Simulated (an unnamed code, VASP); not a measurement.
## GeSe: VASP beside the unnamed code

Wanted: the spread between two codes on one cell, functional and k mesh. The structure shown is the end of the unnamed-code relaxation below.

Method: plane waves, with VASP 6.6.1 beside it; PBE with D3(BJ), in the unnamed code.

## (1) The structure

The structure is orthorhombic, space group Pnma (No. 62). Conventional cell: a = 10.895 Å, b = 3.825 Å, c = 4.554 Å, α = 90.00°, β = 90.00°, γ = 90.00°. Nearest to Se lie 3 Ge at 2.59 Å. Nearest to Ge lie 3 Se at 2.59 Å. Farther neighbours and most contacts between anions are not listed.

## (2) the unnamed code: relaxation, PBE with D3(BJ)

The unnamed code runs on its PAW soft_1 files.

This run makes the geometry at which the two programs are then compared.

input.yaml reads:

```yaml
crystal:
  lattice:
    - [10.8900802025, 0.0, 0.0]
    - [0.0, 3.85063401, 0.0]
    - [0.0, 0.0, 4.55350846]
  atoms:
    - { symbol: Se, position: [0.8547563, 0.25, 0.4979752] }
    - { symbol: Se, position: [0.1452437, 0.75, 0.5020248] }
    - { symbol: Se, position: [0.6452437, 0.75, 0.9979752] }
    - { symbol: Se, position: [0.3547563, 0.25, 0.0020248] }
    - { symbol: Ge, position: [0.1236143, 0.25, 0.1132236] }
    - { symbol: Ge, position: [0.8763857, 0.75, 0.8867764] }
    - { symbol: Ge, position: [0.3763857, 0.75, 0.6132236] }
    - { symbol: Ge, position: [0.6236143, 0.25, 0.3867764] }
kpoints:
  mp_grid: { grid: [3, 7, 6] }
scf:
  occupations: { method: fermi_dirac, width: 0.02 }
hamiltonian:
  xc: pbe
  pseudopotentials: { kind: paw, paw: { folder: soft_1 } }
  dispersion: d3bj
basis:
  ecutwfc: 600
output:
  forces: true
  stress: true
  write_density: true
  write_potential: true
  elf: true
  volumetric_format: npy
relax:
  f_tol: 0.005
  max_steps: 70
  cell: { stress_tol: 0.02, p_target: 0, fix: [c, alpha, beta, gamma] }
```

Started as:

```bash
dft run input.yaml --threads 4 --pin off --max-ram 10240MiB --backend cpu --events-out ev --progress --plain --runs-dir out
```

Numbers of over 12 decimals in the logs are rounded to 6 here.

The program printed:

```text
Engine: dft, aarch64-unknown-linux-gnu
Pseudopotentials: kind: paw
Pseudopotential: Se, paw, valence charge 16, recommended cutoff 420 eV (normal), soft_1/Se.paw
Pseudopotential: Ge, paw, valence charge 14, recommended cutoff 420 eV (normal), soft_1/Ge.paw
Functional definition: PBE
  parameter kappa = 0.804
  parameter beta = 0.066725
  exchange = pbe_x(kappa = kappa, mu = beta*pi^2/3)
  correlation = pbe_c(beta = beta)
Crystal: 8 atoms, lattice volume = 190.946 Å³
Basis set: ecut = 600 eV, 6343 PW (Γ), exchange–correlation on 180×64×80 points (8 copies of the dense FFT grid, shifted against one another)
Bands: 72, of which v1, the nominal top of the filled ones, is band 60 counted from 1 (59 counted from 0)
Symmetry: 8 space group operations
Space group: Pnma (ITA 62), of the structure as read, at distance tolerance 5.8e-5 Å
k-points: 32 of 126
Non-local potential: Se, projectors of the file, l = 0: 2, l = 1: 2, l = 2: 3, l = 3: 1
Non-local potential: Ge, projectors of the file, l = 0: 2, l = 1: 2, l = 2: 3, l = 3: 1
PAW form: soft (Blöchl's): semilocal exchange-correlation on the pseudo side does not see the compensation charge
PAW one-centre angular grid: Se, 590 points (default); XC on 64 Gauss nodes
PAW one-centre angular grid: Ge, 590 points (default); XC on 64 Gauss nodes
Initial density: superposition of atomic densities (chi_scale 0.1, normalization cell, long waves kept (reshape's long-wave potential 0.02 eV rms))
Initial wavefunctions: pseudopotential atomic-orbital guess
Functional: x = pbe(κ = 0.804, μ = 0.219515), c = pbe(β = 0.066725)
SCF iter   1: F=—  HF=-39061.919859 eV  |F-HF|=—  |Δ(HF+E_count)|=         —  Δρ=3.61e-2  dr2=3.43e0  ethr=3.10e-3  ⟨swp⟩=6.2  Hψ=7506  notcnv=0  defer=1
preconditioner: auto → Resta (q_TF=auto, 2.525 Å⁻¹)  ε∞=4.7  [insulator: Δε(μ)=0.613 eV  Ē_g=8.879 eV  σ=0.020 eV  W_gap=1.00  n_scr=56 (ndim 8)  ℏωp=17.0 eV  f_vac=0.000  D(μ)=0.00/eV (n_scr^D=0)  ε∞_Penn≈4.7]
SCF iter   2: F=—  HF=-39061.200071 eV  |F-HF|=—  |Δ(HF+E_count)|=   7.20e-1  Δρ=1.87e-2  dr2=9.47e-1  ethr=2.86e-3  ⟨swp⟩=2.0  Hψ=2878  notcnv=0  defer=162
SCF iter   3: F=—  HF=-39060.965777 eV  |F-HF|=—  |Δ(HF+E_count)|=   2.34e-1  Δρ=3.55e-3  dr2=3.24e-2  ethr=7.89e-4  ⟨swp⟩=3.8  Hψ=3706  notcnv=0  defer=162
SCF iter   4: F=—  HF=-39060.943363 eV  |F-HF|=—  |Δ(HF+E_count)|=   2.24e-2  Δρ=1.63e-3  dr2=5.14e-3  ethr=2.70e-5  ⟨swp⟩=3.0  Hψ=3863  notcnv=0  defer=162
SCF iter   5: F=—  HF=-39060.945838 eV  |F-HF|=—  |Δ(HF+E_count)|=   2.48e-3  Δρ=3.23e-4  dr2=2.68e-4  ethr=4.28e-6  ⟨swp⟩=2.0  Hψ=3625  notcnv=0  defer=162
SCF iter   6: F=—  HF=-39060.945894 eV  |F-HF|=—  |Δ(HF+E_count)|=   5.54e-5  Δρ=1.48e-4  dr2=4.19e-5  ethr=2.23e-7  ⟨swp⟩=2.0  Hψ=4062  notcnv=0  defer=162
SCF iter   7: F=—  HF=-39060.945948 eV  |F-HF|=—  |Δ(HF+E_count)|=   5.45e-5  Δρ=4.69e-5  dr2=5.49e-6  ethr=3.49e-8  ⟨swp⟩=2.0  Hψ=4220  notcnv=0  defer=162
SCF iter   8: F=—  HF=-39060.945955 eV  |F-HF|=—  |Δ(HF+E_count)|=   6.75e-6  Δρ=1.07e-5  dr2=2.51e-7  ethr=4.57e-9  ⟨swp⟩=3.0  Hψ=4062  notcnv=0  defer=162
SCF iter   9: F=-39060.945955 eV  HF=-39060.945955 eV  |F-HF|=6.88e-9  |Δ(HF+E_count)|=   4.12e-7  Δρ=2.02e-6  dr2=8.32e-9  ethr=8.33e-11  ⟨swp⟩=8.1  Hψ=13021  notcnv=0
SCF 1 converged in 9 iterations: F = -39060.945955 eV  dr2 = 8.32e-9
  greatest PAW one-centre occupation: 1.000 electrons in one spin orbital (limit 2), on the Se atom at site 3 (counted from 0), in its partial waves of l = 2
relax step   1: F+E_penalty+E_count = -39060.94595530 eV  Δ(F+E_penalty+E_count) = +0.000e0 eV  max|allowed force component| = 1.821e-1 eV/Å  Δτ_max = 0.0000 Å  P = -1.121 GPa  Ω = 190.946 Å³  fix = [c, alpha, beta, gamma]  reactions: c -2.237 GPa  (9 SCF iters, dr2 threshold 1.00e-7 eV, accepted)
Crystal: 8 atoms, lattice volume = 189.036 Å³
Basis set: ecut = 600 eV, 6307 PW (Γ), exchange–correlation on 180×64×80 points (8 copies of the dense FFT grid, shifted against one another)
Initial density: handed on by an earlier stage of this run
Initial wavefunctions: those handed on with the density
iter 1 solved again at ethr=1.11e-5 eV; its pass at ethr=3.10e-3 eV (dr2=1.33e-2 eV) is discarded
SCF iter   1: F=—  HF=-39060.966022 eV  |F-HF|=—  |Δ(HF+E_count)|=         —  Δρ=2.67e-3  dr2=1.31e-2  ethr=1.11e-5  ⟨swp⟩=2.4  Hψ=9873  notcnv=0
preconditioner: auto → Resta (q_TF=auto, 2.529 Å⁻¹)  ε∞=4.5  [insulator: Δε(μ)=0.868 eV  Ē_g=9.137 eV  σ=0.020 eV  W_gap=1.00  n_scr=56 (ndim 8)  ℏωp=17.1 eV  f_vac=0.001  D(μ)=0.00/eV (n_scr^D=0)  ε∞_Penn≈4.5]
SCF iter   2: F=—  HF=-39060.963139 eV  |F-HF|=—  |Δ(HF+E_count)|=   2.88e-3  Δρ=1.22e-3  dr2=2.42e-3  ethr=1.09e-5  ⟨swp⟩=2.0  Hψ=2934  notcnv=0
SCF iter   3: F=—  HF=-39060.962712 eV  |F-HF|=—  |Δ(HF+E_count)|=   4.27e-4  Δρ=3.04e-4  dr2=1.83e-4  ethr=2.02e-6  ⟨swp⟩=2.0  Hψ=4609  notcnv=0
[...]
SCF 7 converged in 5 iterations: F = -39060.966693 eV  dr2 = 4.23e-12
relax step   7: F+E_penalty+E_count = -39060.96669256 eV  Δ(F+E_penalty+E_count) = +9.071e-6 eV  max|allowed force component| = 8.049e-4 eV/Å  Δτ_max = 0.0000 Å  P = -0.266 GPa  Ω = 189.735 Å³  fix = [c, alpha, beta, gamma]  reactions: c -0.774 GPa  stress off target by 1.54e-2 GPa on what of the cell is left free  SCF on the basis re-selected at this cell (its energy is not comparable with the rows above)  (5 SCF iters)
basis re-selected at this cell: Δ(F+E_penalty+E_count) = +9.071e-6 eV, ΔP = +0.000 GPa vs the last step (what re-selecting the basis moved, of the pressure what is left beyond the Pulay correction that the steps carried, after the strain that the cell walked since its last selection, with what the two solves' SCF thresholds leave and, on support functions, any second-order correction that the steps lacked; it is no m [...]
dispersion: the relaxed geometry stands within reach of a switch of an atom's C6, across which e_disp changes (each atom's share, over what another start of this relaxation can change, by strains that relax.cell.fix and crystal.periodic leave, which move a neighbour at the mean distance by 0.05 Å at the most, and each atom moved with its periodic images by 0.025 Å at the most, and none along a coordinate that relax.constraints holds: site 4 (Ge), some 0.03 eV, crossed with nearer neighbours; site 5 (Ge), some 0.03 eV, crossed with nearer neighbours; site 6 (Ge), some 0.03 eV, crossed with nearer neighbours; [rest of the remark cut]
SCF converged after 5 iterations
Free energy (F): -39060.966693 eV
Harris-Foulkes:  -39060.966693 eV  (|F-HF|=7.28e-12)
Internal energy: -39060.966693 eV  (E = F + TS)
E sigma→0 (E₀):  -39060.966693 eV
Fermi energy:    8.340992 eV
--- Per-component energies (eV) ---
  E_band       = -2154.076207
  E_kinetic    = 805.239212
  E_local      = -19063.084539  (includes V_loc(G=0)·N_el)
  E_nonlocal   = -565.469630
  E_hartree    = 9583.209281
  E_xc         = -627.761740
  E_vxc        = -621.439806  (∫ρ·V_xc dr)
  E_paw        = -16549.437198  (= ΣΔE_a)
  E_vpaw       = -1875.740091  (= ΣTr[D̂ρ^β])
  E_aug_tail   = -0.000006  (compensation charges beyond the density's cutoff)
  E_ewald      = -12640.810229
  E_disp       = -2.851845  (pairwise vdW)
  E_smearing   = -0.000000  (= −TS)
  E_closure    = 0.000000  (closes the sum)
  Σ components = -39060.966693   (vs F -39060.966693, Δ=0.00e0)
--- Forces (eV/Å), atoms counted from 1 ---
  atom   1  Se    -0.00075107    -0.00000000    -0.00080492
  atom   2  Se     0.00075107     0.00000000     0.00080492
  atom   3  Se     0.00075107    -0.00000000    -0.00080492
  atom   4  Se    -0.00075107     0.00000000     0.00080492
  atom   5  Ge     0.00058256    -0.00000000    -0.00077188
  atom   6  Ge    -0.00058256     0.00000000     0.00077188
  atom   7  Ge    -0.00058256    -0.00000000    -0.00077188
  atom   8  Ge     0.00058256     0.00000000     0.00077188
  max |Σ_I F_I| component: 9.76e-19 eV/Å
--- Stress (GPa, compression-positive) ---
       -0.009273       0.000000      -0.000000
        0.000000      -0.015402      -0.000000
       -0.000000      -0.000000      -0.774089
  P = ⅓ Tr σ = -0.2663 GPa (-2.663 kbar)
--- Band table (eV; the first three rows and the last of 32) ---
  k-point 0: bands = [... 56 lower, 6.7110, 7.0232, 7.0627, 7.8578, 8.8217, 10.5635, 10.5886, 10.6669, ... 8 higher]
  k-point 1: bands = [... 56 lower, 6.6024, 6.6862, 7.4239, 7.7835, 8.8993, 9.9545, 10.5444, 10.6244, ... 8 higher]
  k-point 2: bands = [... 56 lower, 6.5291, 7.3696, 7.4341, 7.9247, 9.0818, 9.4288, 9.6407, 10.1843, ... 8 higher]
  k-point 31: bands = [... 56 lower, 6.2238, 6.2238, 6.7278, 6.7278, 10.4054, 10.4054, 10.9623, 10.9623, ... 8 higher]
--- Relaxed structure (6 steps of the walk, 6 accepted, 1 SCFs on fresh bases) ---
  F+E_penalty+E_count = -39060.96669256 eV   max|allowed force component| = 8.049e-4 eV/Å   (the final SCF, on the basis selected at the relaxed cell)
  cell:  # Å, volume = 189.7347 Å³
    - [10.894519, 0, 0]
    - [0, 3.824658, 0]
    - [0, 0, 4.55350846]
  atoms:
    - { symbol: Se, position: [0.853811, 0.250000, 0.500094] }
    - { symbol: Se, position: [0.146189, 0.750000, 0.499906] }
    - { symbol: Se, position: [0.646189, 0.750000, 1.000094] }
    - { symbol: Se, position: [0.353811, 0.250000, -9.391236301476548e-5] }
    - { symbol: Ge, position: [0.121514, 0.250000, 0.121078] }
    - { symbol: Ge, position: [0.878486, 0.750000, 0.878922] }
    - { symbol: Ge, position: [0.378486, 0.750000, 0.621078] }
    - { symbol: Ge, position: [0.621514, 0.250000, 0.378922] }
```

Together with a second run for the bands (not shown), it took 2.1 min on 4 threads of Arm Neoverse V1, shared host.

The column dr2 measures how far the density is from self-consistency, as an energy; F and HF (Harris–Foulkes) agree once it is small.

## (3) VASP: single point, PBE with D3(BJ), pair 1

The same cell, functional, mesh and smearing now go to VASP, with its own data sets.

Lines of VASP's logs that name or quote its potential files are left out.

INCAR reads:

```
SYSTEM = GeSe
PREC = Accurate
ENCUT = 500
EDIFF = 1E-06
NELM = 120
ISMEAR = -1
SIGMA = 0.02
LREAL = .FALSE.
ALGO = Normal
GGA = PE
IVDW = 12
NBANDS = 49
LORBIT = 11
LWAVE = .FALSE.
LCHARG = .FALSE.
ISIF = 2
LASPH = .TRUE.
GGA_COMPAT = .FALSE.
EFERMI = MIDGAP
KPAR = 2
```

POSCAR reads:

```
GeSe
1.0
   10.8945190592      0.0000000000      0.0000000000
    0.0000000000      3.8246577455      0.0000000000
    0.0000000000      0.0000000000      4.5535084600
Se Ge
4 4
Direct
    0.8538108578      0.2500000000      0.5000939124
    0.1461891422      0.7500000000      0.4999060876
    0.6461891422      0.7500000000      0.0000939124
    0.3538108578      0.2500000000      0.9999060876
    0.1215140119      0.2500000000      0.1210778556
    0.8784859881      0.7500000000      0.8789221444
    0.3784859881      0.7500000000      0.6210778556
    0.6215140119      0.2500000000      0.3789221444
```

KPOINTS reads:

```
Automatic mesh
0
Gamma
3 7 6
0 0 0
```

PAW data sets: Se and Ge_d (PBE family, release 64).

Started as:

```bash
mpirun -np 2 vasp_std
```

The program printed:

```text
[banner, memory and clock lines left out]
running    2 mpi-ranks, on    1 nodes
 distrk:  each k-point on    1 cores,    2 groups
 distr:  one band on    1 cores,    1 groups

 POSCAR found type information on POSCAR SeGe
 POSCAR found :  2 types and       8 ions
 LDA part: xc-table for (Slater+PW92), standard interpolation
 POSCAR, INCAR and KPOINTS ok, starting setup
 FFT: planning ... GRIDC
 FFT: planning ... GRID_SOFT
 FFT: planning ... GRID
 WAVECAR not read
 entering main loop
       N       E                     dE             d eps       ncg     rms          rms(c)
DAV:   1     0.906245535330E+03    0.90625E+03   -0.35760E+04  4015   0.335E+03
DAV:   2     0.145764550913E+03   -0.76048E+03   -0.72836E+03  3136   0.956E+02
DAV:   3    -0.202220654357E+02   -0.16599E+03   -0.15873E+03  3595   0.224E+02
DAV:   4    -0.338017113180E+02   -0.13580E+02   -0.13371E+02  3822   0.710E+01
DAV:   5    -0.342122844017E+02   -0.41057E+00   -0.40923E+00  3651   0.129E+01    0.663E+00
DAV:   6    -0.338622108239E+02    0.35007E+00   -0.68966E-01  4365   0.456E+00    0.412E+00
DAV:   7    -0.338527469615E+02    0.94639E-02   -0.29322E-01  4004   0.197E+00    0.115E+00
DAV:   8    -0.338506535215E+02    0.20934E-02   -0.29516E-02  4189   0.132E+00    0.224E-01
DAV:   9    -0.338510967265E+02   -0.44320E-03   -0.42854E-03  3764   0.484E-01    0.815E-02
DAV:  10    -0.338511782465E+02   -0.81520E-04   -0.42292E-04  3638   0.100E-01    0.326E-02
DAV:  11    -0.338512098291E+02   -0.31583E-04   -0.59536E-05  4160   0.559E-02    0.126E-02
DAV:  12    -0.338512059294E+02    0.38997E-05   -0.12787E-05  3195   0.195E-02    0.338E-03
DAV:  13    -0.338512065359E+02   -0.60654E-06   -0.26047E-06  2762   0.952E-03
   1 F= -.36702358E+02 E0= -.36702358E+02  d E =-.342422E-10
```

From OUTCAR (step 3):

```text
ion  position               nearest neighbor table
   1  0.854  0.250  0.500-   6 2.59   6 2.59   8 2.59
   2  0.146  0.750  0.500-   5 2.59   5 2.59   7 2.59
   3  0.646  0.750  0.000-   8 2.59   8 2.59   6 2.59
   4  0.354  0.250  1.000-   7 2.59   7 2.59   5 2.59
   5  0.122  0.250  0.121-   2 2.59   2 2.59   4 2.59
   6  0.878  0.750  0.879-   1 2.59   1 2.59   3 2.59
   7  0.378  0.750  0.621-   4 2.59   4 2.59   2 2.59
   8  0.622  0.250  0.379-   3 2.59   3 2.59   1 2.59

  LATTYP: Found a simple orthorhombic cell.
 ALAT       =     3.8246577455
 B/A-ratio  =     1.1905662580
 C/A-ratio  =     2.8484951554

 Subroutine GETGRP returns: Found  8 space group operations
 (whereof  2 operations were pure point group operations)

The static configuration has the point symmetry S_2 .
 The point group associated with its full space group is D_2h.

 Found     32 irreducible k-points:

   k-points           NKPTS =     32   k-points in BZ     NKDIM =     32   number of bands    NBANDS=     49

   dimension x,y,z NGX =    80 NGY =   28 NGZ =   36
   dimension x,y,z NGXF=   160 NGYF=   56 NGZF=   72

   ENCUT  =  500.0 eV  36.75 Ry    6.06 a.u.  19.86  6.97  8.30*2*pi/ulx,y,z

   NELECT =      80.0000    total number of electrons

 k-points in reciprocal lattice and weights: Automatic mesh
   0.00000000  0.00000000  0.00000000       0.008
   0.33333333  0.00000000  0.00000000       0.016
   0.00000000  0.14285714  0.00000000       0.016
   0.33333333  0.14285714  0.00000000       0.032
   0.00000000  0.28571429  0.00000000       0.016
   0.33333333  0.28571429  0.00000000       0.032
   0.00000000  0.42857143  0.00000000       0.016
   0.33333333  0.42857143  0.00000000       0.032
   0.00000000  0.00000000  0.16666667       0.016
[...]
0.00000000  0.42857143  0.50000000       0.016
   0.33333333  0.42857143  0.50000000       0.032

 average (electrostatic) potential at core
       1 -54.2227       2 -54.2227       3 -54.2227       4 -54.2227       5 -75.1825
       6 -75.1825       7 -75.1825       8 -75.1825

 E-fermi :   4.4373

 k-point     1 :       0.0000    0.0000    0.0000
  band No.  band energies     occupation
    ...
     36       2.1744      2.00000
     37       2.7976      2.00000
     38       3.1168      2.00000
     39       3.1573      2.00000
     40       3.9525      2.00000
     41       4.9079      0.00000
     42       6.6413      0.00000
     43       6.6726      0.00000
     44       6.7460      0.00000
     45       7.0077      0.00000
    ...

 k-point     2 :       0.3333    0.0000    0.0000
  band No.  band energies     occupation
    ...
     36       2.3445      2.00000
     37       2.3448      2.00000
     38       2.6618      2.00000
     39       3.3753      2.00000
     40       3.8012      2.00000
     41       5.9133      0.00000
     42       6.4031      0.00000
     43       6.5215      0.00000
     44       6.7109      0.00000
     45       7.3017      0.00000
    ...

 k-point     3 :       0.0000    0.1429    0.0000
  band No.  band energies     occupation
    ...
     36       2.2223      2.00000
     37       2.3615      2.00000
     38       3.1784      2.00000
     39       3.3442      2.00000
     40       3.8170      2.00000
     41       5.0408      0.00000
     42       6.2969      0.00000
     43       6.6746      0.00000
     44       6.9885      0.00000
     45       7.2970      0.00000
    ...

 Edisp (eV)   -2.85115

  Total       0.01239     0.00550    -0.89480     0.00000    -0.00000     0.00000
  in kB       0.10467     0.04644    -7.55594     0.00000    -0.00000     0.00000
  external pressure =       -2.47 kB  Pullay stress =        0.00 kB

  energy-cutoff  :      500.00
  volume of cell :      189.73
      direct lattice vectors                 reciprocal lattice vectors
    10.894519059  0.000000000  0.000000000     0.091789274  0.000000000  0.000000000
     0.000000000  3.824657746  0.000000000     0.000000000  0.261461304  0.000000000
     0.000000000  0.000000000  4.553508460     0.000000000  0.000000000  0.219610880

 POSITION                                       TOTAL-FORCE (eV/Angst)
 -----------------------------------------------------------------------------------
      9.30186      0.95616      2.27718         0.006754     -0.000000     -0.012689
      1.59266      2.86849      2.27633        -0.006754      0.000000      0.012689
      7.03992      2.86849      0.00043        -0.006754     -0.000000     -0.012689
      3.85460      0.95616      4.55308         0.006754     -0.000000      0.012689
      1.32384      0.95616      0.55133        -0.013854     -0.000000     -0.014110
      9.57068      2.86849      4.00218         0.013854     -0.000000      0.014110
      4.12342      2.86849      2.82808         0.013854      0.000000     -0.014110
      6.77110      0.95616      1.72543        -0.013854     -0.000000      0.014110
 -----------------------------------------------------------------------------------
    total drift:                                0.000000      0.000000     -0.000000

  FREE ENERGIE OF THE ION-ELECTRON SYSTEM (eV)
  ---------------------------------------------------
  free  energy   TOTEN  =       -36.7023578056 eV

  energy  without entropy=      -36.7023578056  energy(sigma->0) =      -36.70235781

 total charge
# of ion       s       p       d       tot
------------------------------------------
    1        1.475   2.309   0.033   3.816
    2        1.475   2.309   0.033   3.816
    3        1.475   2.309   0.033   3.816
    4        1.475   2.309   0.033   3.816
    5        1.311   0.798  10.021  12.130
    6        1.311   0.798  10.021  12.130
    7        1.311   0.798  10.021  12.130
    8        1.311   0.798  10.021  12.130
--------------------------------------------------
tot         11.144  12.426  40.214  63.783

[... 3 further parts left out ...]
```

The run ends at a pressure of -0.25 GPa, with forces up to 0.020 eV/Å.

## (4) Comparison

Known differences besides the potentials themselves: the data sets hold 120 valence electrons in the unnamed code (on its PAW soft_1 files) and 80 in VASP; the cutoff is 600 eV in the unnamed code and 500 eV in VASP; the unnamed code's pressure holds a Pulay correction, VASP's none. Total energies have different zeros and are not compared.

Compared:

```csv
quantity,unnamed code,VASP,difference
pressure (GPa),-0.27,-0.25,-0.02
gap on the k mesh (eV),0.847,0.839,+0.008
```

The largest component of a force difference here is 14 meV/Å. A gap on the mesh is an upper bound, since the band edges may lie between its points.

(Continued in part 2 of 2.)

[Lines on the potential files, build, host, timing and source positions are cut from VASP's logs without a mark.]

[Logs are printed without paths, hosts, clocks, repeated set-up lines and the standing remarks that a program may print on its own settings, such as how far it seeks lower states.]

[Hosts, paths, dates, database ids (printed as entryN), source tags and the programs' standing remarks are cut or masked in the printed files.]

[VASP runs that did not converge can be left out without a line of their own.]
